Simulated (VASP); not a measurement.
# SrO (I4/mmm) in VASP: single point with LDA

Aim: the single point of SrO with LDA.

Program: VASP 6.6.1. These are calculated values, not measurements. Logs are shortened: lines on timing, memory, paths and dates and some standing lists are left out, and cuts for length are marked.

### 1 Starting point

Symmetry: I4/mmm, No. 139, tetragonal system. Conventional cell: a = 3.654 Å, b = 3.654 Å, c = 5.111 Å, α = 90.00°, β = 90.00°, γ = 90.00°. Sr (site symmetry 4/mmm) has 6 O at 2.56 to 2.58 Å as nearest neighbours. O (site symmetry 4/mmm) has 6 Sr at 2.56 to 2.58 Å as nearest neighbours.

The cell was built by a generator and isn't the deposited one.

### 2 Single point, LDA

Input file INCAR:

```
ALGO = Normal ; EDIFF = 1E-6
ENCUT = 520 ; ISIF = 2
ISMEAR = -1 ; LASPH = True
LCHARG = False ; LREAL = False
LWAVE = False ; NBANDS = 24
NELM = 100 ; PREC = Accurate
SIGMA = 0.02
```

Input file KPOINTS:

```
k-points
0
Gamma
  8 8 6
```

Input file POSCAR:

```
SrO
1.0
    3.6542924898      0.0000000000      0.0000000000
    0.0000000000      3.6542924898      0.0000000000
    0.0000000000      0.0000000000      5.1113900000
Sr O
2 2
Direct
    0.0000000000      0.0000000000      0.0000000000
    0.5000000000      0.5000000000      0.5000000000
    0.5000000000      0.5000000000      0.0000000000
    0.0000000000      0.0000000000      0.5000000000
```

Potentials or basis: VASP PAW LDA potentials, release 64 (Sr_sv, O).

The run is started by

```
> cat potpaw_LDA.64/Sr_sv/POTCAR potpaw_LDA.64/O/POTCAR > POTCAR
> mpirun -np 1 vasp_std > vasp.out
```

OUTCAR:

```text
EDIFF = 1E-6
   ENCUT = 520
   ISIF = 2
   ISMEAR = -1
   LASPH = True
   LREAL = False
   NELM = 100
   PREC = Accurate

 ion  position               nearest neighbor table
   1  0.000  0.000  0.000-   4 2.56   4 2.56   3 2.58   3 2.58   3 2.58   3 2.58   2 3.63   2 3.63
                             2 3.63   2 3.63   2 3.63   2 3.63   2 3.63   2 3.63
   2  0.500  0.500  0.500-   3 2.56   3 2.56   4 2.58   4 2.58   4 2.58   4 2.58   1 3.63   1 3.63
                             1 3.63   1 3.63   1 3.63   1 3.63   1 3.63   1 3.63
   3  0.500  0.500  0.000-   2 2.56   2 2.56   1 2.58   1 2.58   1 2.58   1 2.58
   4  0.000  0.000  0.500-   1 2.56   1 2.56   2 2.58   2 2.58   2 2.58   2 2.58

  LATTYP: Found a simple tetragonal cell.
 ALAT       =     3.6542924898
 C/A-ratio  =     1.3987358741

  Lattice vectors:

 A1 = (   3.6542924898,   0.0000000000,   0.0000000000)
 A2 = (   0.0000000000,   3.6542924898,   0.0000000000)
 A3 = (   0.0000000000,   0.0000000000,   5.1113900000)

Analysis of symmetry for initial positions (statically):
=====================================================================
 Subroutine PRICEL returns following result:

  LATTYP: Found a body centered tetragonal cell.
 ALAT       =     3.6542924898
 C/A-ratio  =     1.3987358741

  Lattice vectors:

 A1 = (  -1.8271462449,  -1.8271462449,  -2.5556950000)
 A2 = (   1.8271462449,   1.8271462449,  -2.5556950000)
 A3 = (   1.8271462449,  -1.8271462449,   2.5556950000)

   2 primitive cells build up your supercell.

 Routine SETGRP: Setting up the symmetry group for a
 simple tetragonal supercell.

 Subroutine GETGRP returns: Found 16 space group operations
 (whereof 16 operations were pure point group operations)
 out of a pool of 16 trial point group operations.

The static configuration has the point symmetry D_4h.

Analysis of symmetry for dynamics (positions and initial velocities):
=====================================================================
 Subroutine PRICEL returns following result:

  LATTYP: Found a body centered tetragonal cell.
 ALAT       =     3.6542924898
 C/A-ratio  =     1.3987358741

  Lattice vectors:

 A1 = (  -1.8271462449,  -1.8271462449,  -2.5556950000)
 A2 = (   1.8271462449,   1.8271462449,  -2.5556950000)
 A3 = (   1.8271462449,  -1.8271462449,   2.5556950000)

   2 primitive cells build up your supercell.

 Routine SETGRP: Setting up the symmetry group for a
 simple tetragonal supercell.

 Subroutine GETGRP returns: Found 16 space group operations
 (whereof 16 operations were pure point group operations)
 out of a pool of 16 trial point group operations.

The dynamic configuration has the point symmetry D_4h.

 Subroutine INISYM returns: Found 16 space group operations
 (whereof 16 operations are pure point group operations),
 and found     2 'primitive' translations

----------------------------------------------------------------------------------------

                                     Primitive cell

  volume of cell :      34.1284

  direct lattice vectors                    reciprocal lattice vectors
    -1.827146245 -1.827146245 -2.555695000    -0.000000000 -0.273650783 -0.195641499
     1.827146245  1.827146245 -2.555695000     0.273650783  0.000000000 -0.195641499
     1.827146245 -1.827146245  2.555695000     0.273650783 -0.273650783  0.000000000

  length of vectors
     3.634350524  3.634350524  3.634350524     0.336393143  0.336393143  0.387000648

  position of ions in fractional coordinates (direct lattice)
     0.000000000  0.000000000  0.000000000
     0.500000000  0.500000000  0.000000000

  ion indices of the primitive-cell ions
   primitive index   ion index
                 1           1
                 2           4

----------------------------------------------------------------------------------------

 KPOINTS: k-points

Automatic generation of k-mesh.
 Grid dimensions read from file:
 generate k-points for:    8    8    6

 Generating k-lattice:

  Cartesian coordinates                     Fractional coordinates (reciprocal lattice)
     0.034206348  0.000000000  0.000000000     0.125000000  0.000000000  0.000000000
     0.000000000  0.034206348  0.000000000     0.000000000  0.125000000  0.000000000
     0.000000000  0.000000000  0.032606916     0.000000000  0.000000000  0.166666667

  Length of vectors
     0.034206348  0.034206348  0.032606916

  Shift w.r.t. Gamma in fractional coordinates (k-lattice)
     0.000000000  0.000000000  0.000000000

 Subroutine IBZKPT returns following result:
 ===========================================

 Found     60 irreducible k-points:

 Following reciprocal coordinates:
            Coordinates               Weight
  0.000000  0.000000  0.000000      1.000000
  0.125000  0.000000  0.000000      4.000000
  0.250000  0.000000  0.000000      4.000000
  0.375000  0.000000  0.000000      4.000000
  0.500000  0.000000  0.000000      2.000000
  0.125000  0.125000  0.000000      4.000000
[... 16 lines left out ...]
  0.375000  0.125000  0.166667     16.000000
  0.500000  0.125000  0.166667      8.000000
 [... further k-points ...]
   k-points           NKPTS =     60   k-points in BZ     NKDIM =     60   number of bands    NBANDS=     24
   number of dos      NEDOS =    301   number of ions     NIONS =      4
   total plane-waves  NPLWV =  31360
   dimension x,y,z NGX =    28 NGY =   28 NGZ =   40
   dimension x,y,z NGXF=    56 NGYF=   56 NGZF=   80
   ions per type =               2   2
   NGX,Y,Z   is equivalent  to a cutoff of  12.74, 12.74, 13.01 a.u.
   NGXF,Y,Z  is equivalent  to a cutoff of  25.48, 25.48, 26.02 a.u.
 SYSTEM =  unknown system
   PREC   = accura    normal or accurate (medium, high low for compatibility)
   ISTART =      0    job   : 0-new  1-cont  2-samecut
   ICHARG =      2    charge: 1-file 2-atom 10-const
   ISPIN  =      1    spin polarized calculation?
   LNONCOLLINEAR =      F non collinear calculations
   LSORBIT =      F    spin-orbit coupling
   LASPH  =      T    aspherical Exc in radial PAW
   ENCUT  =  520.0 eV  38.22 Ry    6.18 a.u.   6.79  6.79  9.50*2*pi/ulx,y,z
   NELM   =    100;   NELMIN=  2; NELMDL= -5     # of ELM steps
   EDIFF  = 0.1E-05   stopping-criterion for ELM
   LREAL  =      F    real-space projection
   EDIFFG = 0.1E-04   stopping-criterion for IOM
   NSW    =      0    number of steps for IOM
   IBRION =     -1    ionic relax: 0-MD 1-quasi-New 2-CG
   NFREE  =      0    steps in history (QN), initial steepest desc. (CG)
   ISIF   =      2    stress and relaxation
   ISYM   =      2    0-nonsym 1-usesym 2-fastsym
   POTIM  = 0.5000    time-step for ionic-motion
   TEBEG  =    0.0;   TEEND  =   0.0 temperature during run
   PSTRESS=    0.0 pullay stress
   NELECT =      32.0000    total number of electrons
   NUPDOWN=      -1.0000    fix difference up-down
   EMIN   =  10.00;   EMAX   =-10.00  energy-range for DOS
   EFERMI =   0.00;   METHOD = LEGACY
   ISMEAR =    -1;   SIGMA  =   0.02  broadening in eV -4-tet -1-fermi 0-gaus
   EFERMI_NEDOS =   21; number of points for ismear=-14 and -15
   IALGO  =     38    algorithm
   IMIX   =      4    mixing-type and parameters
     AMIX     =   0.40;   BMIX     =  1.00
     AMIX_MAG =   1.60;   BMIX_MAG =  1.00
  volume/ion in A,a.u.               =      17.06       115.15
  Fermi-wavevector in a.u.,A,eV,Ry     =   1.271773  2.403303 22.006154  1.617407
  Thomas-Fermi vector in A             =   2.404688
   LORBIT       =      0    0 simple, 1 ext, 2 COOP (PROOUT), +10 PAW based schemes
   GGA     = CA    functional components
   LHFCALC =     F    Hartree Fock is set to
   AEXX    =    0.0000 exact exchange contribution
   IVDW    =     0    specifies the selected vdW correction
   LEPSILON=     F    determine dielectric tensor
   LRPA    =     F    only Hartree local field effects (RPA)
 non-spin polarized calculation
  energy-cutoff  :      520.00
  volume of cell :       68.26
 maximum number of plane-waves:      1868
 NGX is ok and might be reduce to    28
   NGX = 13   NGY = 13   NGZ = 19

 number of electron      32.0000006 magnetization

 Free energy of the ion-electron system (eV)
  ---------------------------------------------------
  ext. energy  EPLUGINS =         0.00000000
  ---------------------------------------------------
  free energy    TOTEN  =       -26.73908546 eV

  energy without entropy =      -26.73908546  energy(sigma->0) =      -26.73908546

 E-fermi :   1.8100     XC(G=0): -10.5079

 val. band max:        1.3512940466   @ k =   0.0000   0.0000   0.0000
 cond. band min:       4.3993347963   @ k =   0.0000   0.0000   0.0000
 fundamental gap:      3.0480407497
 Fermi energy:         1.8100255331

 k-point     1 :       0.0000    0.0000    0.0000
  band No.  band energies     occupation
      1     -30.7745      2.00000
      2     -30.5866      2.00000
      3     -13.4976      2.00000
      4     -13.4315      2.00000
      5     -13.3987      2.00000
      6     -12.8986      2.00000
[... 16 lines left out ...]
     23       9.5583      0.00000
     24       9.7133      0.00000

 k-point     2 :       0.1250    0.0000    0.0000
  band No.  band energies     occupation
      1     -30.7608      2.00000
      2     -30.5868      2.00000
      3     -13.7725      2.00000
      4     -13.7200      2.00000
      5     -13.4542      2.00000
      6     -12.8705      2.00000
[... 16 lines left out ...]
     23       9.8977      0.00000
     24       9.9116      0.00000

 k-point     3 :       0.2500    0.0000    0.0000
  band No.  band energies     occupation
      1     -30.7243      2.00000
      2     -30.5905      2.00000
      3     -14.2375      2.00000
      4     -14.1727      2.00000
      5     -13.3322      2.00000
      6     -12.7952      2.00000
[... 16 lines left out ...]
     23      10.0262      0.00000
     24      10.4400      0.00000
[... 514 lines left out ...]
 k-point    23 :       0.3750    0.1250    0.1667
  band No.  band energies     occupation
      1     -30.6634      2.00000
      2     -30.6051      2.00000
      3     -14.6089      2.00000
      4     -14.5799      2.00000
      5     -12.9965      2.00000
      6     -12.8001      2.00000
[... 16 lines left out ...]
     23      10.4271      0.00000
     24      10.9838      0.00000

 k-point    24 :       0.5000    0.1250    0.1667
  band No.  band energies     occupation
      1     -30.6275      2.00000
      2     -30.6275      2.00000
      3     -14.6863      2.00000
      4     -14.6863      2.00000
      5     -12.8434      2.00000
      6     -12.8434      2.00000
[... 16 lines left out ...]
     23      10.3480      0.00000
     24      10.3480      0.00000

 [... further k-points ...]
[... 5 lines left out ...]
  --------------------------------------------------------------------------------------
  -------------------------------------------------------------------------------------
  Total       -1.8872376     -1.8872376     -1.2894831      0.0000000      0.0000000      0.0000000
  in kB      -44.2987567    -44.2987567    -30.2677822      0.0000000      0.0000000      0.0000000
  external PRESSURE =     -39.6217652 kB  Pullay stress =       0.0000000 kB

 VOLUME and BASIS-vectors are now :
 -----------------------------------------------------------------------------
  energy-cutoff  :      520.00
  volume of cell :       68.26
      direct lattice vectors                 reciprocal lattice vectors
     3.654292490  0.000000000  0.000000000     0.273650783  0.000000000  0.000000000
     0.000000000  3.654292490  0.000000000     0.000000000  0.273650783  0.000000000
     0.000000000  0.000000000  5.111390000     0.000000000  0.000000000  0.195641499

 POSITION                                       TOTAL-FORCE (eV/Angst)
 -----------------------------------------------------------------------------------
      0.00000      0.00000      0.00000         0.000000     -0.000000      0.000000
      1.82715      1.82715      2.55570         0.000000      0.000000     -0.000000
      1.82715      1.82715      0.00000        -0.000000     -0.000000      0.000000
      0.00000      0.00000      2.55570         0.000000      0.000000      0.000000
 -----------------------------------------------------------------------------------
    total drift:                                0.000000      0.000000      0.000000

  FREE ENERGIE OF THE ION-ELECTRON SYSTEM (eV)
  ---------------------------------------------------
  free  energy   TOTEN  =       -26.7390854635 eV

  energy  without entropy=      -26.7390854635  energy(sigma->0) =      -26.73908546
```

Wall time 2.6 min (1 thread of AMD EPYC, shared host); peak memory 0.18 GiB.

Results:

```yaml
Free_energy: -26.7391 eV
Pressure: -4.0 GPa
Band_gap_on_the_k_mesh: 3.05 eV
```

Stress tensor (GPa, compression positive):
```
-4.43  0.00  0.00
 0.00 -4.43  0.00
 0.00  0.00 -3.03
```

Levels at points of the mesh, in eV from the valence-band top:
```
           k point  band 14  band 15  band 16  band 17  band 18  band 19
(0.00, 0.00, 0.00)    -0.04    -0.04     0.00     3.05     3.74     6.04
(0.50, 0.00, 0.00)    -1.06    -0.42    -0.42     6.00     6.00     6.74
(0.50, 0.50, 0.00)    -0.13    -0.08    -0.08     3.09     3.09     7.69
(0.00, 0.00, 0.50)    -0.20    -0.20    -0.20     4.20     4.20     5.71
(0.50, 0.00, 0.50)    -1.18    -1.18    -1.18     6.40     6.40     8.21
(0.50, 0.50, 0.50)    -0.50    -0.50    -0.50     5.91     5.91     5.91
```

A k mesh can miss the band edges. Expect the measured gap to be larger: semilocal functionals such as LDA lack the derivative discontinuity.
